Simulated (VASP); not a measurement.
# LiPt3 (Pm-3m) in VASP: single point with PBEsol

Aim: the single point of LiPt3 with PBEsol.

Everything below comes from runs of VASP 6.6.1. Logs are shortened: lines on timing, memory, paths and dates and some standing lists are left out, and cuts for length are marked.

## (1) The cell of the first run

The structure is cubic, space group Pm-3m (No. 221). The conventional cell has a = 3.853 Å, b = 3.853 Å, c = 3.853 Å, α = 90.00°, β = 90.00°, γ = 90.00°. Within 3.6 Å of Li (site symmetry m-3m) lie 12 Pt at 2.72 Å. Within 3.6 Å of Pt (site symmetry 4/mmm) lie 4 Li at 2.72 Å and 8 Pt at 2.72 Å.

## (2) Single point, PBEsol

INCAR

```
SYSTEM = LiPt3
PREC = Accurate
ENCUT = 750
EDIFF = 1E-6
ISMEAR = 0
SIGMA = 0.05
LREAL = .False.
LASPH = .True.
NELM = 120
ALGO = Normal
ISIF = 2
LWAVE = .False.
LCHARG = .False.
GGA = PS
NBANDS = 24
GGA_COMPAT = .False.
```

KPOINTS

```
regular mesh
0
Gamma
  6 6 6
  0 0 0
```

POSCAR

```
LiPt3
1.0
    3.8532700000      0.0000000000      0.0000000000
    0.0000000000      3.8532700000      0.0000000000
    0.0000000000      0.0000000000      3.8532700000
Li Pt
1 3
Direct
    0.0000000000      0.0000000000      0.0000000000
    0.0000000000      0.5000000000      0.5000000000
    0.5000000000      0.5000000000      0.0000000000
    0.5000000000      0.0000000000      0.5000000000
```

Potentials or basis: VASP PAW PBE potentials, release 64 (Li_sv, Pt).

Started as:

```sh
> cat potpaw_PBE.64/Li_sv/POTCAR potpaw_PBE.64/Pt/POTCAR > POTCAR
> mpirun -np 1 vasp_std > vasp.out
```

OUTCAR:

```text
SYSTEM = LiPt3
   PREC = Accurate
   ENCUT = 750
   EDIFF = 1E-6
   ISMEAR = 0
   LREAL = .False.
   LASPH = .True.
   NELM = 120
   ISIF = 2
   GGA = PS

 ion  position               nearest neighbor table
   1  0.000  0.000  0.000-   2 2.72   3 2.72   4 2.72   2 2.72   4 2.72   2 2.72   3 2.72   2 2.72
                             3 2.72   4 2.72   4 2.72   3 2.72
   2  0.000  0.500  0.500-   1 2.72   3 2.72   4 2.72   1 2.72   3 2.72   1 2.72   4 2.72   1 2.72
                             3 2.72   4 2.72   3 2.72   4 2.72
   3  0.500  0.500  0.000-   1 2.72   2 2.72   4 2.72   2 2.72   4 2.72   1 2.72   4 2.72   4 2.72
                             1 2.72   2 2.72   2 2.72   1 2.72
   4  0.500  0.000  0.500-   1 2.72   2 2.72   3 2.72   1 2.72   3 2.72   2 2.72   3 2.72   3 2.72
                             1 2.72   2 2.72   1 2.72   2 2.72

  LATTYP: Found a simple cubic cell.
 ALAT       =     3.8532700000

  Lattice vectors:

 A1 = (   3.8532700000,   0.0000000000,   0.0000000000)
 A2 = (   0.0000000000,   3.8532700000,   0.0000000000)
 A3 = (   0.0000000000,   0.0000000000,   3.8532700000)

Analysis of symmetry for initial positions (statically):
=====================================================================
 Subroutine PRICEL returns:
 Original cell was already a primitive cell.

 Routine SETGRP: Setting up the symmetry group for a
 simple cubic supercell.

 Subroutine GETGRP returns: Found 48 space group operations
 (whereof 48 operations were pure point group operations)
 out of a pool of 48 trial point group operations.

The static configuration has the point symmetry O_h .

Analysis of symmetry for dynamics (positions and initial velocities):
=====================================================================
 Subroutine PRICEL returns:
 Original cell was already a primitive cell.

 Routine SETGRP: Setting up the symmetry group for a
 simple cubic supercell.

 Subroutine GETGRP returns: Found 48 space group operations
 (whereof 48 operations were pure point group operations)
 out of a pool of 48 trial point group operations.

The dynamic configuration has the point symmetry O_h .

 Subroutine INISYM returns: Found 48 space group operations
 (whereof 48 operations are pure point group operations),
 and found     1 'primitive' translations

----------------------------------------------------------------------------------------

                                     Primitive cell

  volume of cell :      57.2122

  direct lattice vectors                    reciprocal lattice vectors
     3.853270000  0.000000000  0.000000000     0.259519836  0.000000000  0.000000000
     0.000000000  3.853270000  0.000000000     0.000000000  0.259519836  0.000000000
     0.000000000  0.000000000  3.853270000     0.000000000  0.000000000  0.259519836

  length of vectors
     3.853270000  3.853270000  3.853270000     0.259519836  0.259519836  0.259519836

  position of ions in fractional coordinates (direct lattice)
     0.000000000  0.000000000  0.000000000
     0.000000000  0.500000000  0.500000000
     0.500000000  0.500000000  0.000000000
     0.500000000  0.000000000  0.500000000

  ion indices of the primitive-cell ions
   primitive index   ion index
                 1           1
                 2           2
                 3           3
                 4           4

----------------------------------------------------------------------------------------

 KPOINTS: regular mesh

Automatic generation of k-mesh.
 Grid dimensions read from file:
 generate k-points for:    6    6    6

 Generating k-lattice:

  Cartesian coordinates                     Fractional coordinates (reciprocal lattice)
     0.043253306  0.000000000  0.000000000     0.166666667  0.000000000  0.000000000
     0.000000000  0.043253306  0.000000000     0.000000000  0.166666667  0.000000000
     0.000000000  0.000000000  0.043253306     0.000000000  0.000000000  0.166666667

  Length of vectors
     0.043253306  0.043253306  0.043253306

  Shift w.r.t. Gamma in fractional coordinates (k-lattice)
     0.000000000  0.000000000  0.000000000

 Subroutine IBZKPT returns following result:
 ===========================================

 Found     20 irreducible k-points:

 Following reciprocal coordinates:
            Coordinates               Weight
  0.000000  0.000000  0.000000      1.000000
  0.166667  0.000000  0.000000      6.000000
  0.333333  0.000000  0.000000      6.000000
  0.500000  0.000000  0.000000      3.000000
  0.166667  0.166667  0.000000     12.000000
  0.333333  0.166667  0.000000     24.000000
[... 12 lines left out ...]
  0.500000  0.500000  0.333333      6.000000
  0.500000  0.500000  0.500000      1.000000
   k-points           NKPTS =     20   k-points in BZ     NKDIM =     20   number of bands    NBANDS=     24
   number of dos      NEDOS =    301   number of ions     NIONS =      4
   total plane-waves  NPLWV =  46656
   dimension x,y,z NGX =    36 NGY =   36 NGZ =   36
   dimension x,y,z NGXF=    72 NGYF=   72 NGZF=   72
   ions per type =               1   3
   NGX,Y,Z   is equivalent  to a cutoff of  15.53, 15.53, 15.53 a.u.
   NGXF,Y,Z  is equivalent  to a cutoff of  31.06, 31.06, 31.06 a.u.
 SYSTEM =  LiPt3
   PREC   = accura    normal or accurate (medium, high low for compatibility)
   ISTART =      0    job   : 0-new  1-cont  2-samecut
   ICHARG =      2    charge: 1-file 2-atom 10-const
   ISPIN  =      1    spin polarized calculation?
   LNONCOLLINEAR =      F non collinear calculations
   LSORBIT =      F    spin-orbit coupling
   LASPH  =      T    aspherical Exc in radial PAW
   ENCUT  =  750.0 eV  55.12 Ry    7.42 a.u.   8.60  8.60  8.60*2*pi/ulx,y,z
   NELM   =    120;   NELMIN=  2; NELMDL= -5     # of ELM steps
   EDIFF  = 0.1E-05   stopping-criterion for ELM
   LREAL  =      F    real-space projection
   EDIFFG = 0.1E-04   stopping-criterion for IOM
   NSW    =      0    number of steps for IOM
   IBRION =     -1    ionic relax: 0-MD 1-quasi-New 2-CG
   NFREE  =      0    steps in history (QN), initial steepest desc. (CG)
   ISIF   =      2    stress and relaxation
   ISYM   =      2    0-nonsym 1-usesym 2-fastsym
   POTIM  = 0.5000    time-step for ionic-motion
   TEBEG  =    0.0;   TEEND  =   0.0 temperature during run
   PSTRESS=    0.0 pullay stress
   NELECT =      33.0000    total number of electrons
   NUPDOWN=      -1.0000    fix difference up-down
   EMIN   =  10.00;   EMAX   =-10.00  energy-range for DOS
   EFERMI =   0.00;   METHOD = LEGACY
   ISMEAR =     0;   SIGMA  =   0.05  broadening in eV -4-tet -1-fermi 0-gaus
   EFERMI_NEDOS =   21; number of points for ismear=-14 and -15
   IALGO  =     38    algorithm
   IMIX   =      4    mixing-type and parameters
     AMIX     =   0.40;   BMIX     =  1.00
     AMIX_MAG =   1.60;   BMIX_MAG =  1.00
  volume/ion in A,a.u.               =      14.30        96.52
  Fermi-wavevector in a.u.,A,eV,Ry     =   1.362752  2.575227 25.267270  1.857092
  Thomas-Fermi vector in A             =   2.489214
   LORBIT       =      0    0 simple, 1 ext, 2 COOP (PROOUT), +10 PAW based schemes
   GGA     = PS    functional components
   LHFCALC =     F    Hartree Fock is set to
   AEXX    =    0.0000 exact exchange contribution
   IVDW    =     0    specifies the selected vdW correction
   LEPSILON=     F    determine dielectric tensor
   LRPA    =     F    only Hartree local field effects (RPA)
 non-spin polarized calculation
 Gauss-broadening in eV      SIGMA  =   0.05
  energy-cutoff  :      750.00
  volume of cell :       57.21
 maximum number of plane-waves:      2721
 NGX is ok and might be reduce to    36
   NGX = 17   NGY = 17   NGZ = 17

 number of electron      33.0000002 magnetization

 Free energy of the ion-electron system (eV)
  ---------------------------------------------------
  ext. energy  EPLUGINS =         0.00000000
  ---------------------------------------------------
  free energy    TOTEN  =       -24.38154404 eV

  energy without entropy =      -24.37572939  energy(sigma->0) =      -24.37863672

 E-fermi :   8.9426     XC(G=0): -12.5789

 val. band max:        8.8593345559   @ k =   0.5000   0.3333   0.3333
 cond. band min:       8.9501378182   @ k =   0.3333   0.1667   0.0000
 fundamental gap:      0.0908032622
 Fermi energy:         8.9426273477

 k-point     1 :       0.0000    0.0000    0.0000
  band No.  band energies     occupation
      1     -35.1929      2.00000
      2      -0.3621      2.00000
      3       2.3382      2.00000
      4       3.1129      2.00000
      5       3.1129      2.00000
      6       3.1129      2.00000
[... 16 lines left out ...]
     23      19.5418      0.00000
     24      19.5418      0.00000

 k-point     2 :       0.1667    0.0000    0.0000
  band No.  band energies     occupation
      1     -35.1926      2.00000
      2      -0.0232      2.00000
      3       2.5582      2.00000
      4       3.1934      2.00000
      5       3.3228      2.00000
      6       3.3228      2.00000
[... 16 lines left out ...]
     23      19.6783      0.00000
     24      19.6783      0.00000

 k-point     3 :       0.3333    0.0000    0.0000
  band No.  band energies     occupation
      1     -35.1920      2.00000
      2       0.8440      2.00000
      3       3.0343      2.00000
      4       3.3738      2.00000
      5       3.6437      2.00000
      6       3.9177      2.00000
[... 16 lines left out ...]
     23      18.6966      0.00000
     24      18.6966      0.00000
[... 406 lines left out ...]
 k-point    19 :       0.5000    0.5000    0.3333
  band No.  band energies     occupation
      1     -35.1914      2.00000
      2       2.5842      2.00000
      3       2.5842      2.00000
      4       2.6534      2.00000
      5       3.3717      2.00000
      6       5.1362      2.00000
[... 16 lines left out ...]
     23      15.3333      0.00000
     24      19.4086      0.00000

 k-point    20 :       0.5000    0.5000    0.5000
  band No.  band energies     occupation
      1     -35.1914      2.00000
      2       2.4293      2.00000
      3       2.4293      2.00000
      4       2.4293      2.00000
      5       3.1812      2.00000
      6       5.1757      2.00000
[... 16 lines left out ...]
     23      14.2535      0.00000
     24      19.3276      0.00000

------------------------ aborting loop because EDIFF is reached ----------------------------------------

  FORCE on cell =-STRESS in cart. coord.  units (eV):
  Direction    XX          YY          ZZ          XY          YZ          ZX
  --------------------------------------------------------------------------------------
  -------------------------------------------------------------------------------------
  Total       -1.5843406     -1.5843406     -1.5843406     -0.0000000      0.0000000      0.0000000
  in kB      -44.3680981    -44.3680981    -44.3680981     -0.0000000      0.0000000      0.0000000
  external PRESSURE =     -44.3680981 kB  Pullay stress =       0.0000000 kB

 VOLUME and BASIS-vectors are now :
 -----------------------------------------------------------------------------
  energy-cutoff  :      750.00
  volume of cell :       57.21
      direct lattice vectors                 reciprocal lattice vectors
     3.853270000  0.000000000  0.000000000     0.259519836  0.000000000  0.000000000
     0.000000000  3.853270000  0.000000000     0.000000000  0.259519836  0.000000000
     0.000000000  0.000000000  3.853270000     0.000000000  0.000000000  0.259519836

 POSITION                                       TOTAL-FORCE (eV/Angst)
 -----------------------------------------------------------------------------------
      0.00000      0.00000      0.00000         0.000000      0.000000      0.000000
      0.00000      1.92664      1.92664         0.000000      0.000000      0.000000
      1.92664      1.92664      0.00000         0.000000      0.000000      0.000000
      1.92664      0.00000      1.92664         0.000000      0.000000      0.000000
 -----------------------------------------------------------------------------------
    total drift:                                0.000000      0.000000      0.000000

  FREE ENERGIE OF THE ION-ELECTRON SYSTEM (eV)
  ---------------------------------------------------
  free  energy   TOTEN  =       -24.3815440411 eV

  energy  without entropy=      -24.3757293913  energy(sigma->0) =      -24.37863672
```

It took 35 s on 1 thread of Intel Xeon 8481C, shared host; peak memory 0.22 GiB.

What came out:

```
Free energy            : -24.3815 eV
Pressure               : -4.4 GPa
Band gap on the k mesh : zero (an odd number of electrons rules out a gap without spin polarisation)
```

Caveat: the cell stands under tension; the PAW data sets were made with another functional, which shifts forces and pressure a little; spin-orbit coupling is left out, which moves the levels of the heavy elements.

The gap in the log of VASP goes by the Fermi energy; the results here count the filled bands.